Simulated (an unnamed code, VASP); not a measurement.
# Ti21Si10O62 (liquid 68TiO2-32SiO2 (mol %) at 3000 K) in two plane-wave programs

One calculation is typed for both programs; each brings its own data sets. How far apart do they land? The cell is taken from a series of runs on this material, whose earlier steps may have relaxed, scaled, displaced or heated it; both programs get it as it stands.

Program: the unnamed code. Level of theory: plane waves, with VASP 6.6.1 beside it; PBE. Results are calculated unless marked as measured.

## (1) The structure

The cell holds 93 atoms: 21 Ti, 10 Si and 62 O. Its edges and angles: a = 11.904 Å, b = 11.904 Å, c = 11.904 Å, α = 90.0°, β = 90.0°, γ = 90.0°. As first built, before any earlier steps moved the atoms or strained the cell (in the runner's words): 93 atoms (21 Ti, 10 Si, 62 O) placed at random at 3.07 g/cm^3, melted at 4000 K for 10 ps at fixed volume with the Morse and Coulomb pair potential with partial charges (Pedone, Malavasi, Menziani, Cormack and Segre, J. Phys. Chem. B 110, 11780 (2006)). Snapshot at the end of a hold of 10 ps at 3000 K and zero pressure. The cell carries charge +1.

## (2) the unnamed code: single point, PBE

The unnamed code runs on its default PAW (the set named soft_2) files.

With cell and atoms fixed, the geometry can't cause a difference; cores, projectors, grids and the points listed under the comparison can.

input.yaml reads:

```yaml
crystal:
  lattice:
    - [11.90411, 0.0, 0.0]
    - [0.0, 11.90411, 0.0]
    - [0.0, 0.0, 11.90411]
  atoms:
    - { symbol: Ti, position: [0.78527, 0.03862, 0.83026] }
    - { symbol: Ti, position: [0.72225, 0.89965, 0.09195] }
    - { symbol: Ti, position: [0.78663, 0.26155, 0.91977] }
    - { symbol: Ti, position: [0.53965, 0.67388, 0.87405] }
    - { symbol: Ti, position: [0.62876, 0.99667, 0.33996] }
    - { symbol: Ti, position: [0.39859, 0.07679, 0.179] }
    - { symbol: Ti, position: [0.094, 0.21826, 0.62399] }
    - { symbol: Ti, position: [0.53104, 0.00521, 0.7141] }
    - { symbol: Ti, position: [0.42339, 0.42118, 0.86334] }
    - { symbol: Ti, position: [0.07838, 0.12893, 0.9119] }
    - { symbol: Ti, position: [0.5793, 0.31047, 0.10217] }
    - { symbol: Ti, position: [0.05825, 0.61308, 0.83231] }
    - { symbol: Ti, position: [0.94835, 0.45034, 0.27807] }
    - { symbol: Ti, position: [0.24068, 0.61742, 0.55432] }
    - { symbol: Ti, position: [0.15633, 0.25246, 0.15846] }
    - { symbol: Ti, position: [0.331, 0.65356, 0.26734] }
    - { symbol: Ti, position: [0.98765, 0.95899, 0.61277] }
    - { symbol: Ti, position: [0.76956, 0.54862, 0.81119] }
    - { symbol: Ti, position: [0.67916, 0.60457, 0.5376] }
    - { symbol: Ti, position: [0.5956, 0.23055, 0.52851] }
    - { symbol: Ti, position: [0.21378, 0.49524, 0.03779] }
    - { symbol: Si, position: [0.85837, 0.35322, 0.51259] }
    - { symbol: Si, position: [0.47252, 0.77225, 0.62355] }
    - { symbol: Si, position: [0.32214, 0.9963, 0.91172] }
    - { symbol: Si, position: [0.59078, 0.53276, 0.29057] }
    - { symbol: Si, position: [0.80045, 0.67208, 0.20803] }
    - { symbol: Si, position: [0.11632, 0.87546, 0.83363] }
    - { symbol: Si, position: [0.34607, 0.35167, 0.59858] }
    - { symbol: Si, position: [0.82671, 0.81318, 0.42623] }
    - { symbol: Si, position: [0.44156, 0.8292, 0.07928] }
[... 57 atom lines left out ...]
    - { symbol: O, position: [0.56385, 0.13701, 0.64057] }
    - { symbol: O, position: [0.04958, 0.97958, 0.89506] }
    - { symbol: O, position: [0.85688, 0.75351, 0.3066] }
    - { symbol: O, position: [0.4427, 0.73361, 0.98173] }
    - { symbol: O, position: [0.26803, 0.14697, 0.21215] }
    - { symbol: O, position: [0.68891, 0.64814, 0.89892] }
total_charge: 1
kpoints:
  mp_grid: { grid: [1, 1, 1] }
hamiltonian:
  xc: pbe
scf:
  occupations: { method: fermi_dirac, width: 0.01 }
  lower_state_search: "off"
output:
  forces: true
  stress: true
  populations: true
  dos:
    method: { smearing: { sigma: 0.08 } }
    de: 0.1
    projected: { site_lists: { O: [O], Si: [Si], Ti: [Ti] } }
  eigenvalues: true
  write_density: true
  write_potential: true
  volumetric_format: npy
magnetization:
  spin_polarized: true
  initial_magnetization: 1
```

Launch:

```bash
$ dft run input.yaml --threads 4 --pin off --max-ram 8192MiB --backend cpu --events-out ev --progress --plain --runs-dir out
```

Numbers of over 12 decimals in the logs are rounded to 6 here.

Log:

```text
Engine: dft, aarch64-unknown-linux-gnu
Pseudopotentials: kind: paw
Pseudopotential: Ti, paw, valence charge 12, recommended cutoff 420 eV (normal), Ti.paw
Pseudopotential: Si, paw, valence charge 4, recommended cutoff 420 eV (normal), Si.paw
Pseudopotential: O, paw, valence charge 6, recommended cutoff 420 eV (normal), O.paw
Functional definition: PBE
  parameter kappa = 0.804
  parameter beta = 0.066725
  exchange = pbe_x(kappa = kappa, mu = beta*pi^2/3)
  correlation = pbe_c(beta = beta)
Crystal: 93 atoms, lattice volume = 1686.906 Å³
Basis set: ecut = 420 eV, 32987 PW (Γ), exchange–correlation on 160×160×160 points (8 copies of the dense FFT grid, shifted against one another)
Bands: 425, of which v1, the nominal top of the filled ones, is band 332 counted from 1 (331 counted from 0)
Symmetry: 1 space group operations
Space group: P1 (ITA 1), of the structure as read, at distance tolerance 1.2e-4 Å
Magnetic group: BNS 1.1 (UNI 1), of the structure as read, at distance tolerance 1.2e-4 Å
k-points: 1
Non-local potential: Ti, projectors of the file, l = 0: 3, l = 1: 2, l = 2: 3, l = 3: 1
Non-local potential: Si, projectors of the file, l = 0: 2, l = 1: 2, l = 2: 2
Non-local potential: O, projectors of the file, l = 0: 2, l = 1: 2, l = 2: 1
PAW form: soft (Blöchl's): semilocal exchange-correlation on the pseudo side does not see the compensation charge
PAW one-centre angular grid: Ti, 590 points (default); XC on 64 Gauss nodes
PAW one-centre angular grid: Si, 110 points (default); XC on 64 Gauss nodes
PAW one-centre angular grid: O, 110 points (default); XC on 64 Gauss nodes
Initial density: superposition of atomic densities (chi_scale 0.1, normalization cell, long waves kept (reshape's long-wave potential 0.72 eV rms))
Starting moments: Σ|m| = 1 μB on 93 of 93 sites
Initial wavefunctions: pseudopotential atomic-orbital guess
Functional: x = pbe(κ = 0.804, μ = 0.219515), c = pbe(β = 0.066725)
SCF iter   1: F=—  HF=-94187.167606 eV  |F-HF|=—  |Δ(HF+E_count)|=         —  Δρ=4.19e-2 (↑4.19e-2 ↓4.00e-2)  dr2=2.64e2  dr2_m=2.45e-1  M=1.000 μB ∫|m|=1.058 μB  β_m=1.00  ethr=3.10e-3  ⟨swp⟩=6.0  Hψ=3073  notcnv=0  defer=144
preconditioner: auto → Resta (q_TF=auto, 2.335 Å⁻¹)  ε∞=5.5  [insulator: Δε(μ)=0.042 eV  Ē_g=9.468 eV  σ=0.010 eV  W_gap=0.78  n_scr=364 (ndim 8)  ℏωp=20.1 eV  f_vac=0.193  D(μ)=33.03/eV (n_scr^D=178)  ε∞_Penn≈5.5]
spin=Collinear: Resta preconditioning applied to the charge; magnetization (m = ρ↑ − ρ↓) channel mixes plain (no charge-response kernel on spin).
SCF iter   2: F=—  HF=-94161.510125 eV  |F-HF|=—  |Δ(HF+E_count)|=         —  Δρ=2.75e-2 (↑2.75e-2 ↓2.71e-2)  dr2=7.49e1  dr2_m=2.04e-1  M=0.413 μB ∫|m|=0.531 μB  β_m=0.30  ethr=3.10e-3  ⟨swp⟩=3.0  Hψ=1632  notcnv=0  defer=164
Mixer restart at iter 2: flushing history
preconditioner: auto → none  [metal: Δε(μ)=0.014 eV  Ē_g=10.228 eV  σ=0.010 eV  W_gap=0.31  n_scr=364 (ndim 8)  ℏωp=20.1 eV  f_vac=0.201  D(μ)=63.16/eV (n_scr^D=484)]
SCF iter   3: F=—  HF=-94147.794138 eV  |F-HF|=—  |Δ(HF+E_count)|=    1.37e1  Δρ=1.89e-2 (↑1.75e-2 ↓1.89e-2)  dr2=2.69e1  dr2_m=8.94e-2  M=0.191 μB ∫|m|=0.364 μB  β_m=0.30  ethr=3.10e-3  ⟨swp⟩=3.0  Hψ=1676  notcnv=0  defer=172
SCF iter   4: F=—  HF=-94145.433405 eV  |F-HF|=—  |Δ(HF+E_count)|=    2.36e0  Δρ=1.50e-2 (↑1.50e-2 ↓1.50e-2)  dr2=1.78e1  dr2_m=4.96e-2  M=0.140 μB ∫|m|=0.242 μB  β_m=0.30  ethr=3.10e-3  ⟨swp⟩=3.0  Hψ=1522  notcnv=0  defer=156
SCF iter   5: F=—  HF=-94144.640933 eV  |F-HF|=—  |Δ(HF+E_count)|=   7.92e-1  Δρ=1.10e-2 (↑7.57e-3 ↓1.10e-2)  dr2=4.30e0  dr2_m=3.16e-1  M=0.763 μB ∫|m|=0.860 μB  β_m=0.30  ethr=2.69e-3  ⟨swp⟩=2.0  Hψ=1366  notcnv=0  defer=172
SCF iter   6: F=—  HF=-94144.316704 eV  |F-HF|=—  |Δ(HF+E_count)|=   3.24e-1  Δρ=7.86e-3 (↑5.41e-3 ↓7.86e-3)  dr2=8.81e-1  dr2_m=3.63e-1  M=1.000 μB ∫|m|=1.107 μB  β_m=0.30  ethr=6.49e-4  ⟨swp⟩=2.0  Hψ=1180  notcnv=0  defer=174
SCF iter   7: F=—  HF=-94144.451473 eV  |F-HF|=—  |Δ(HF+E_count)|=   1.35e-1  Δρ=4.71e-3 (↑3.75e-3 ↓4.71e-3)  dr2=2.38e-1  dr2_m=2.17e-1  M=1.000 μB ∫|m|=1.089 μB  β_m=0.30  ethr=1.33e-4  ⟨swp⟩=4.0  Hψ=1447  notcnv=0  defer=166
SCF iter   8: F=—  HF=-94144.504090 eV  |F-HF|=—  |Δ(HF+E_count)|=   5.26e-2  Δρ=2.98e-3 (↑2.87e-3 ↓2.98e-3)  dr2=4.51e-2  dr2_m=1.18e-1  M=1.000 μB ∫|m|=1.094 μB  β_m=0.30  ethr=3.58e-5  ⟨swp⟩=6.0  Hψ=1245  notcnv=0  defer=166
SCF iter   9: F=—  HF=-94144.536011 eV  |F-HF|=—  |Δ(HF+E_count)|=   3.19e-2  Δρ=2.37e-3 (↑2.13e-3 ↓2.37e-3)  dr2=1.78e-2  dr2_m=7.38e-2  M=1.000 μB ∫|m|=1.099 μB  β_m=0.30  ethr=6.80e-6  ⟨swp⟩=8.0  Hψ=1498  notcnv=0  defer=164
SCF iter  10: F=—  HF=-94144.553321 eV  |F-HF|=—  |Δ(HF+E_count)|=   1.73e-2  Δρ=1.70e-3 (↑1.61e-3 ↓1.70e-3)  dr2=3.10e-3  dr2_m=4.15e-2  M=1.000 μB ∫|m|=1.105 μB  β_m=0.30  ethr=2.68e-6  ⟨swp⟩=6.0  Hψ=1222  notcnv=0  defer=164
Mixer restart at iter 10: flushing history
[...]
k-point 0 ↓: bands = [... 328 lower, 0.9718, 1.0006, 1.1892, 2.0121, 4.3399, 4.3597, 4.4115, 4.4662, ... 89 higher]
--- Löwdin populations: 93 sites ---
  site symbol       q [e]    m [muB]
     0     Ti     10.6201     0.0000
     1     Ti     10.5840    -0.0000
     2     Ti     10.6585    -0.0000
     3     Ti     10.6051    -0.0001
     4     Ti     10.5758    -0.0000
     5     Ti     10.5913    -0.0000
     6     Ti     10.5848    -0.0001
     7     Ti     10.5866     0.0000
     8     Ti     10.6174    -0.0001
     9     Ti     10.5749     0.0000
    10     Ti     10.6004    -0.0000
    11     Ti     10.6030    -0.0166
    12     Ti     10.5639     0.0046
    13     Ti     10.5450    -0.0229
    14     Ti     10.6255    -0.0001
    15     Ti     10.5641    -0.0006
    16     Ti     10.5895    -0.0001
    17     Ti     10.6237    -0.0006
    18     Ti     10.5818     0.0002
    19     Ti     10.5616     0.0000
    20     Ti     10.6443     0.0000
    21     Si      2.2901    -0.0001
    22     Si      2.2858    -0.0001
    23     Si      2.2933    -0.0000
[...]
85      O      6.6839     0.0031
    86      O      6.5561     0.0000
    87      O      6.5619     0.0000
    88      O      6.6813    -0.0000
    89      O      6.7887     0.0000
    90      O      6.7331     0.0001
    91      O      6.6548     0.0000
    92      O      6.6170     0.0015
  spilling = 0.006130 (of n_electrons = 663.000000)
```

Run time: 2.1 min. Hardware: 4 threads of Arm Neoverse V1, shared host; peak memory 3.7 GiB.

The column dr2 measures how far the density is from self-consistency, as an energy; F and HF (Harris–Foulkes) agree once it is small.

## (3) VASP: single point, PBE

The same cell, functional, mesh and smearing now go to VASP, with its own data sets.

Lines of VASP's logs that name or quote its potential files are left out.

INCAR reads:

```
SYSTEM = Ti21Si10O62
PREC = Accurate
ENCUT = 600
EDIFF = 1E-06
NELM = 200
ISMEAR = -1
SIGMA = 0.01
LREAL = Auto
ALGO = Normal
GGA = PE
NELECT = 663
NBANDS = 400
ISPIN = 2
MAGMOM = 0 -0 -0 -0 -0 -0 -0 0 -0 0 -0 -0.01 0 -0.01 -0 -0 0 -0 0 0 0 0 0 -0 0 -0 -0 -0 -0 -0 0 0 0 0 0 0 0 0 0.01 0 0 0.49 0 0 0.02 -0 0.27 0 0 0 0 0 0 -0 0 -0 0 0 0 0 0 0 0 0.01 0 0 0 0 0 0 0 0 0 -0 -0 0 0 0 0 0 -0 -0 -0 0 -0 0 0 0 -0 0 0 0 0
LASPH = .TRUE.
LMAXMIX = 4
LORBIT = 11
LWAVE = .FALSE.
LCHARG = .FALSE.
ISIF = 2
GGA_COMPAT = .FALSE.
NCORE = 2
```

POSCAR reads:

```
Ti21Si10O62
1.0
   11.9041100000      0.0000000000      0.0000000000
    0.0000000000     11.9041100000      0.0000000000
    0.0000000000      0.0000000000     11.9041100000
Ti Si O
21 10 62
Direct
    0.7852700000      0.0386200000      0.8302600000
    0.7222500000      0.8996500000      0.0919500000
    0.7866300000      0.2615500000      0.9197700000
    0.5396500000      0.6738800000      0.8740500000
    0.6287600000      0.9966700000      0.3399600000
    0.3985900000      0.0767900000      0.1790000000
    0.0940000000      0.2182600000      0.6239900000
    0.5310400000      0.0052100000      0.7141000000
    0.4233900000      0.4211800000      0.8633400000
    0.0783800000      0.1289300000      0.9119000000
    0.5793000000      0.3104700000      0.1021700000
    0.0582500000      0.6130800000      0.8323100000
    0.9483500000      0.4503400000      0.2780700000
    0.2406800000      0.6174200000      0.5543200000
    0.1563300000      0.2524600000      0.1584600000
    0.3310000000      0.6535600000      0.2673400000
    0.9876500000      0.9589900000      0.6127700000
    0.7695600000      0.5486200000      0.8111900000
    0.6791600000      0.6045700000      0.5376000000
    0.5956000000      0.2305500000      0.5285100000
    0.2137800000      0.4952400000      0.0377900000
    0.8583700000      0.3532200000      0.5125900000
    0.4725200000      0.7722500000      0.6235500000
    0.3221400000      0.9963000000      0.9117200000
    0.5907800000      0.5327600000      0.2905700000
    0.8004500000      0.6720800000      0.2080300000
    0.1163200000      0.8754600000      0.8336300000
    0.3460700000      0.3516700000      0.5985800000
    0.8267100000      0.8131800000      0.4262300000
    0.4415600000      0.8292000000      0.0792800000
[... 57 atom lines left out ...]
    0.5638500000      0.1370100000      0.6405700000
    0.0495800000      0.9795800000      0.8950600000
    0.8568800000      0.7535100000      0.3066000000
    0.4427000000      0.7336100000      0.9817300000
    0.2680300000      0.1469700000      0.2121500000
    0.6889100000      0.6481400000      0.8989200000
```

KPOINTS reads:

```
Automatic mesh
0
Gamma
1 1 1
0 0 0
```

Potentials, in the order of the species: Ti_sv, Si and O (PBE family, release 64).

Launch:

```bash
$ mpirun -np 8 vasp_gam
```

Log:

```text
[banner, memory and clock lines left out]
running    8 mpi-ranks, on    1 nodes
[...]
LDA part: xc-table for (Slater+PW92), standard interpolation
 POSCAR, INCAR and KPOINTS ok, starting setup
[...]
entering main loop
       N       E                     dE             d eps       ncg     rms          rms(c)
DAV:   1     0.115829751120E+05    0.11583E+05   -0.39363E+05  1600   0.200E+03
DAV:   2     0.166747262119E+04   -0.99155E+04   -0.94044E+04  1648   0.574E+02
DAV:   3    -0.753344794711E+03   -0.24208E+04   -0.23472E+04  1896   0.256E+02
DAV:   4    -0.979691934796E+03   -0.22635E+03   -0.22474E+03  2224   0.867E+01
DAV:   5    -0.100144483299E+04   -0.21753E+02   -0.21735E+02  2584   0.207E+01BRMIX: very serious problems
 the old and the new charge density differ
 old charge density:   664.00000 new  663.00000
    0.118E+02
DAV:   6    -0.795048313291E+03    0.20640E+03   -0.14331E+03  2320   0.948E+01    0.496E+01
DAV:   7    -0.794949709341E+03    0.98604E-01   -0.32677E+02  2336   0.396E+01    0.324E+01
DAV:   8    -0.790809550735E+03    0.41402E+01   -0.39391E+01  2256   0.182E+01    0.117E+01
DAV:   9    -0.790877244307E+03   -0.67694E-01   -0.99418E+00  2440   0.786E+00    0.578E+00
[...]
DAV:  21    -0.790767158102E+03    0.43938E-05   -0.15402E-05  2112   0.994E-03    0.700E-03
DAV:  22    -0.790767156395E+03    0.17067E-05   -0.41313E-06  1608   0.535E-03    0.418E-03
DAV:  23    -0.790767155847E+03    0.54801E-06   -0.13680E-06  1136   0.397E-03
   1 F= -.79076716E+03 E0= -.79076716E+03  d E =-.135510E-12  mag=     1.0000
```

OUTCAR, selected parts (step 3):

```text
  FREE ENERGIE OF THE ION-ELECTRON SYSTEM (eV)
  ---------------------------------------------------
  free  energy   TOTEN  =      -790.7671558475 eV

  energy  without entropy=     -790.7671558475  energy(sigma->0) =     -790.76715585

 magnetization (x)
# of ion       s       p       d       tot
------------------------------------------
    1        0.000  -0.000   0.000   0.000
    2       -0.000   0.000  -0.000  -0.000
    3       -0.000   0.000  -0.000  -0.000
    4       -0.000   0.000  -0.000  -0.000
    5        0.000   0.000  -0.000  -0.000
    6        0.000   0.000  -0.000  -0.000
    7        0.000   0.000  -0.000  -0.000
    8        0.000   0.000   0.000   0.000
    9        0.000   0.000  -0.000  -0.000
   10       -0.000  -0.000   0.000   0.000
   11        0.000  -0.000  -0.000  -0.000
   12       -0.001   0.002  -0.014  -0.013
   13        0.001   0.001   0.005   0.007
[...]
--------------------------------------------------
tot          0.023   0.828  -0.023   0.828
```

The run ends at a pressure of -2.68 GPa, with forces up to 0.12 eV/Å.

## (4) Side by side

Known differences besides the potentials themselves: VASP starts from the moments at which the unnamed code ended; the cutoff is 420 eV in the unnamed code and 600 eV in VASP (PREC = Accurate, projectors in real space); site moments are counted in spheres of each program's own size. Total energies have different zeros and are not compared.

Compared:

| quantity | unnamed code | VASP | difference |
| --- | --- | --- | --- |
| gap on the k mesh (eV) | 0.823 | 0.830 | -0.007 |
| total moment (μB) | 1.00 | 1.00 | 0.00 |
| moment on O42 (μB) | 0.49 | 0.48 | +0.01 |
| moment on O47 (μB) | 0.27 | 0.29 | -0.02 |

Forces on 7 of the 93 atoms, those with the largest forces and the largest differences (eV/Å; atoms numbered as in POSCAR):

| atom | unnamed code x, y, z | VASP x, y, z |
| --- | --- | --- |
| Ti3 | 0.015, 0.007, 0.002 | 0.047, 0.079, 0.037 |
| Ti6 | -0.007, -0.003, -0.001 | -0.046, -0.086, -0.046 |
| Ti15 | 0.007, -0.002, -0.005 | 0.023, -0.021, 0.111 |
| Si24 | -0.006, -0.032, 0.023 | 0.045, -0.053, 0.055 |
| Si31 | -0.028, 0.045, -0.026 | -0.060, 0.089, 0.013 |
| O47 | 0.018, -0.008, 0.020 | 0.063, 0.006, 0.051 |
| O87 | 0.011, 0.008, 0.003 | -0.098, 0.010, -0.051 |

The forces differ by 31 meV/Å r.m.s., where the r.m.s. force is 0.009 eV/Å in the unnamed code and 0.031 eV/Å in VASP: the atoms lie near their places of rest in the unnamed code, so a percentage would say little (all taken over all components). A gap on the mesh is an upper bound, since the band edges may lie between its points. The cell carries a charge of +1 e against a uniform background, so its pressure also hangs on how the neutralising background is counted, and in a defect's cell a gap may be the spacing between its levels.

## (5) Summary of results

```
r.m.s. force difference (single point, PBE) : 31 meV/Å
```

The r.m.s. force difference is 31 meV/Å (single point, PBE), beyond the 12 meV/Å picked in this series as the mark of a large difference. What causes the difference of the single point, PBE pair stays open here. How closely two codes agree says nothing of how well the functional describes the real material.

[Lines on the potential files, build, host, timing and source positions are cut from VASP's logs without a mark.]

[Logs are printed without paths, hosts, clocks, repeated set-up lines and the standing remarks that a program may print on its own settings, such as how far it seeks lower states.]

[Hosts, paths, dates, database ids (printed as entryN), source tags and the programs' standing remarks are cut or masked in the printed files.]

[VASP runs that did not converge can be left out without a line of their own.]
